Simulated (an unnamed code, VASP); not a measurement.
# SnS in two plane-wave programs

Wanted: the spread between two codes on one cell, functional and k mesh. The cell is taken from a series of runs on this material, whose earlier steps may have relaxed, scaled, displaced or heated it; both programs get it as it stands.

Program: the unnamed code. Level of theory: plane waves, with VASP 6.6.1 beside it; PBEsol with D3(BJ). Results are calculated unless marked as measured.

## Step 1: The starting structure

It takes space group Pnma (No. 62, orthorhombic). Conventional cell: a = 10.665 Å, b = 3.883 Å, c = 3.938 Å, α = 90.00°, β = 90.00°, γ = 90.00°. Nearest to S lie 5 Sn at 2.57 to 2.87 Å. Nearest to Sn lie 5 S at 2.57 to 2.87 Å. Farther neighbours and most contacts between anions are not listed.

## Step 2: unnamed code: zone-centre phonons, PBEsol with D3(BJ)

The unnamed code runs on its PAW soft_1 files.

Second derivatives magnify differences that forces hide, and they need a tight electronic threshold.

input.yaml

```yaml
crystal:
  lattice:
    - [10.6645645308, 0.0, 0.0]
    - [0.0, 3.8828134855, 0.0]
    - [0.0, 0.0, 3.9382671777]
  atoms:
    - { symbol: S, position: [0.8577484135, 0.25, 0.4850608326] }
    - { symbol: S, position: [0.6422515865, 0.75, 0.9850608326] }
    - { symbol: S, position: [0.3577484135, 0.25, 0.0149391674] }
    - { symbol: S, position: [0.1422515865, 0.75, 0.5149391674] }
    - { symbol: Sn, position: [0.1169401261, 0.25, 0.0474692557] }
    - { symbol: Sn, position: [0.3830598739, 0.75, 0.5474692557] }
    - { symbol: Sn, position: [0.6169401261, 0.25, 0.4525307443] }
    - { symbol: Sn, position: [0.8830598739, 0.75, 0.9525307443] }
kpoints:
  mp_grid: { grid: [4, 8, 8] }
hamiltonian:
  xc: pbesol
  dispersion: d3bj
  pseudopotentials: { kind: paw, paw: { folder: soft_1 }, xc_functional: pbe }
scf:
  occupations: { method: gaussian, width: 0.02 }
output:
  eigenvalues: true
phonons:
  method: dfpt
```

Run with:

```console
$ dft run input.yaml --threads 4 --pin off --max-ram 16384MiB --backend cpu --events-out ev --progress --plain --runs-dir out
```

Numbers of over 12 decimals in the logs are rounded to 6 here.

Log:

```text
zone centre: on kpoints.mp_grid the ground state, and the responses unless they are solved on pairs of k-points, stand on 90 of the mesh's 256 k-points, reduced under 2 symmetry operations, with k and −k counted as one. Each operation leaves every solved displacement unchanged or reverses it
Engine: dft, x86_64-unknown-linux-gnu
Pseudopotentials: kind: paw
Pseudopotential: S, paw, valence charge 6, recommended cutoff 420 eV (normal), soft_1/S.paw
Pseudopotential: Sn, paw, valence charge 14, recommended cutoff 420 eV (normal), soft_1/Sn.paw
Functional definition: PBEsol
  exchange = pbesol_x
  correlation = pbesol_c
Crystal: 8 atoms, lattice volume = 163.078 Å³
Basis set: ecut = 420 eV, 3199 PW (Γ), exchange–correlation on 144×60×60 points (8 copies of the dense FFT grid, shifted against one another)
Bands: 48, of which v1, the nominal top of the filled ones, is band 40 counted from 1 (39 counted from 0)
Symmetry: 8 space group operations
k-points: 90 of 256 (irreducible under 2 space group operations, time reversal used)
Non-local potential: S, projectors of the file, l = 0: 2, l = 1: 2, l = 2: 1
Non-local potential: Sn, projectors of the file, l = 0: 2, l = 1: 2, l = 2: 2, l = 3: 1
PAW form: soft (Blöchl's): semilocal exchange-correlation on the pseudo side does not see the compensation charge
PAW frozen core: S, regenerated for the run's functional, and the local potential with it (the file was generated under x = pbe(κ = 0.804, μ = 0.219515), c = pbe(β = 0.066725))
PAW frozen core: Sn, regenerated for the run's functional, and the local potential with it (the file was generated under x = pbe(κ = 0.804, μ = 0.219515), c = pbe(β = 0.066725))
PAW one-centre angular grid: S, 110 points (default); XC on 64 Gauss nodes
PAW one-centre angular grid: Sn, 590 points (default); XC on 64 Gauss nodes
Initial density: superposition of atomic densities (chi_scale 0.1, normalization cell, long waves kept (reshape's long-wave potential 0.01 eV rms))
Initial wavefunctions: pseudopotential atomic-orbital guess
Functional: x = pbesol(κ = 0.804, μ = 0.123457), c = pbesol(β = 0.046)
SCF iter   1: F=—  HF=-27345.498311 eV  |F-HF|=—  |Δ(HF+E_count)|=         —  Δρ=2.19e-2  dr2=9.56e-1  ethr=3.10e-3  ⟨swp⟩=8.0  Hψ=18664  notcnv=0
preconditioner: auto → Kerker (q_TF=auto, 2.423 Å⁻¹)  [metal: Δε(μ)=0.040 eV  Ē_g=16.663 eV  σ=0.020 eV  W_gap=0.50  n_scr=48 (ndim 8)  ℏωp=26.0 eV  f_vac=0.000  D(μ)=0.46/eV (n_scr^D=2)]
SCF iter   2: F=—  HF=-27345.340170 eV  |F-HF|=—  |Δ(HF+E_count)|=   1.58e-1  Δρ=1.31e-2  dr2=3.62e-1  ethr=1.20e-3  ⟨swp⟩=2.0  Hψ=5488  notcnv=0  defer=247
preconditioner: auto → Resta (q_TF=auto, 2.423 Å⁻¹)  ε∞=3.5  [insulator: Δε(μ)=0.090 eV  Ē_g=16.614 eV  σ=0.020 eV  W_gap=0.56  n_scr=48 (ndim 8)  ℏωp=26.0 eV  f_vac=0.000  D(μ)=0.57/eV (n_scr^D=2)  ε∞_Penn≈3.5]
SCF iter   3: F=—  HF=-27345.269184 eV  |F-HF|=—  |Δ(HF+E_count)|=   7.10e-2  Δρ=2.47e-3  dr2=9.84e-3  ethr=4.53e-4  ⟨swp⟩=3.9  Hψ=8468  notcnv=0  defer=263
SCF iter   4: F=—  HF=-27345.267610 eV  |F-HF|=—  |Δ(HF+E_count)|=   1.57e-3  Δρ=7.49e-4  dr2=1.40e-3  ethr=1.23e-5  ⟨swp⟩=2.0  Hψ=8115  notcnv=0  defer=263
SCF iter   5: F=—  HF=-27345.267499 eV  |F-HF|=—  |Δ(HF+E_count)|=   1.12e-4  Δρ=2.23e-4  dr2=8.17e-5  ethr=1.76e-6  ⟨swp⟩=3.0  Hψ=7765  notcnv=0  defer=263
SCF iter   6: F=—  HF=-27345.267530 eV  |F-HF|=—  |Δ(HF+E_count)|=   3.12e-5  Δρ=7.57e-5  dr2=1.09e-5  ethr=1.02e-7  ⟨swp⟩=2.0  Hψ=5471  notcnv=0  defer=263
SCF iter   7: F=—  HF=-27345.267528 eV  |F-HF|=—  |Δ(HF+E_count)|=   1.81e-6  Δρ=1.56e-5  dr2=4.31e-7  ethr=1.36e-8  ⟨swp⟩=3.0  Hψ=8376  notcnv=0  defer=263
SCF iter   8: F=—  HF=-27345.267530 eV  |F-HF|=—  |Δ(HF+E_count)|=   2.12e-6  Δρ=3.59e-6  dr2=2.45e-8  ethr=5.38e-10  ⟨swp⟩=2.0  Hψ=7876  notcnv=0  defer=263
SCF iter   9: F=—  HF=-27345.267530 eV  |F-HF|=—  |Δ(HF+E_count)|=   4.99e-9  Δρ=7.29e-7  dr2=1.01e-9  ethr=3.06e-11  ⟨swp⟩=2.2  Hψ=7763  notcnv=0  defer=263
SCF iter  10: F=—  HF=-27345.267530 eV  |F-HF|=—  |Δ(HF+E_count)|=  6.55e-11  Δρ=1.60e-7  dr2=4.18e-11  ethr=1.26e-12  ⟨swp⟩=2.8  Hψ=8290  notcnv=0  defer=263
SCF iter  11: F=-27345.267530 eV  HF=-27345.267530 eV  |F-HF|=3.64e-12  |Δ(HF+E_count)|=  7.28e-12  Δρ=2.74e-8  dr2=1.05e-12  ethr=1.00e-12  ⟨swp⟩=14.2  Hψ=25223  notcnv=0
SCF 1 converged in 11 iterations: F = -27345.267530 eV  dr2 = 1.05e-12
  greatest PAW one-centre occupation: 0.993 electrons in one spin orbital (limit 2), on the Sn atom at site 7 (counted from 0), in its partial waves of l = 2
DFPT response loops at Γ: preconditioner auto → Kerker (q_TF=auto, 2.423 Å⁻¹) (partly filled bands, converged f_vac=0.000); β = 1.00, the filter's whole step (`scf.mixing.beta` (0.50) is not read by the response loops under this deck's `scf.mixing.preconditioner`; to damp them name `kerker` or `kerker_dos`, under which they read `scf.mixing.beta`, and type it under 1.00, their step now; both keys bind the ground state too); Broyden in place of MSR1
SCF converged after 11 iterations
Free energy (F): -27345.267530 eV
Harris-Foulkes:  -27345.267530 eV  (|F-HF|=3.64e-12)
Internal energy: -27345.267442 eV  (E = F + TS)
E sigma→0 (E₀):  -27345.267486 eV
Entropy (-TS):   -0.000088 eV (-0.011 meV/atom)
Fermi energy:    11.168113 eV
--- Per-component energies (eV) ---
  E_band       = -227.208239
  E_kinetic    = 1102.152588
  E_local      = -4351.277029  (includes V_loc(G=0)·N_el)
  E_nonlocal   = 729.472373
  E_hartree    = 2139.809584
  E_xc         = -857.899745
  E_vxc        = -660.702563  (∫ρ·V_xc dr)
  E_paw        = -19549.050327  (= ΣΔE_a)
  E_vpaw       = -1326.473949  (= ΣTr[D̂ρ^β])
  E_aug_tail   = 0.001158  (compensation charges beyond the density's cutoff)
  E_ewald      = -6556.942883
  E_disp       = -2.920317  (pairwise vdW)
  E_core_change = 1.387156  (= ΣΔE_core)
  E_smearing   = -0.000088  (= −TS)
  E_closure    = 0.000000  (closes the sum)
  Σ components = -27345.267530   (vs F -27345.267530, Δ=0.00e0)
--- Band table (eV; the first three rows and the last of 90) ---
  k-point 0: bands = [... 36 lower, 8.4688, 9.3088, 9.8631, 9.9293, 11.0502, 13.8645, 14.0505, 14.5687, ... 4 higher]
  k-point 1: bands = [... 36 lower, 8.5498, 9.7579, 9.7659, 9.9460, 11.1059, 13.6132, 14.0020, 14.2188, ... 4 higher]
  k-point 2: bands = [... 36 lower, 9.3329, 9.9184, 9.9210, 10.5451, 11.5996, 12.3121, 12.8117, 13.5549, ... 4 higher]
  k-point 89: bands = [... 36 lower, 8.7342, 8.7342, 8.7342, 8.7342, 13.1381, 13.1381, 13.1381, 13.1381, ... 4 higher]
--- Phonons (Γ-DFPT): 6 representative perturbations + reference, on 90 of 256 k-points (Σ response iterations 18) ---
  k mesh reduced under 2 symmetry operations, with k and −k counted as one. Each operation leaves every solved displacement unchanged or reverses it
  ASR residual: 1.126e-5 → 0.000e0 eV/Å²; symmetrization residual: 2.489e-6 eV/Å²
  pairwise dispersion correction: d3bj (s6 = 1.0, s8 = 2.9491, a1 = 0.4466, a2_bohr = 6.1742), with the weights of each atom's references fixed at the reference crystal's, and the forces and stress that the weights' published response gives there kept as a pressure on the atom's counted neighbours (hamiltonian.dispersion)
  ASR residual per site (eV/Å²): 1.13e-5 1.13e-5 1.13e-5 1.13e-5 4.81e-6 4.81e-6 4.81e-6 4.81e-6
  Γ frequencies (cm⁻¹): 0.00 0.00 0.00 23.57 47.31 48.22 54.29 65.44 78.20 100.72 107.96 108.47 118.40 144.29 159.17 176.11 195.98 196.12 212.46 221.91 223.75 254.85 268.93 276.29
  non-analytic LO–TO correction: not included (Born effective charges unavailable; polar crystals: no LO–TO splitting at Γ)
```

The job ended after 41 s (4 threads of AMD EPYC 9R45 (Zen 5), shared host; peak memory 2.4 GiB).

(Continued in part 2 of 2.)

[Lines on the potential files, build, host, timing and source positions are cut from VASP's logs without a mark.]

[Logs are printed without paths, hosts, clocks, repeated set-up lines and the standing remarks that a program may print on its own settings, such as how far it seeks lower states.]

[Hosts, paths, dates, database ids (printed as entryN), source tags and the programs' standing remarks are cut or masked in the printed files.]

[VASP runs that did not converge can be left out without a line of their own.]
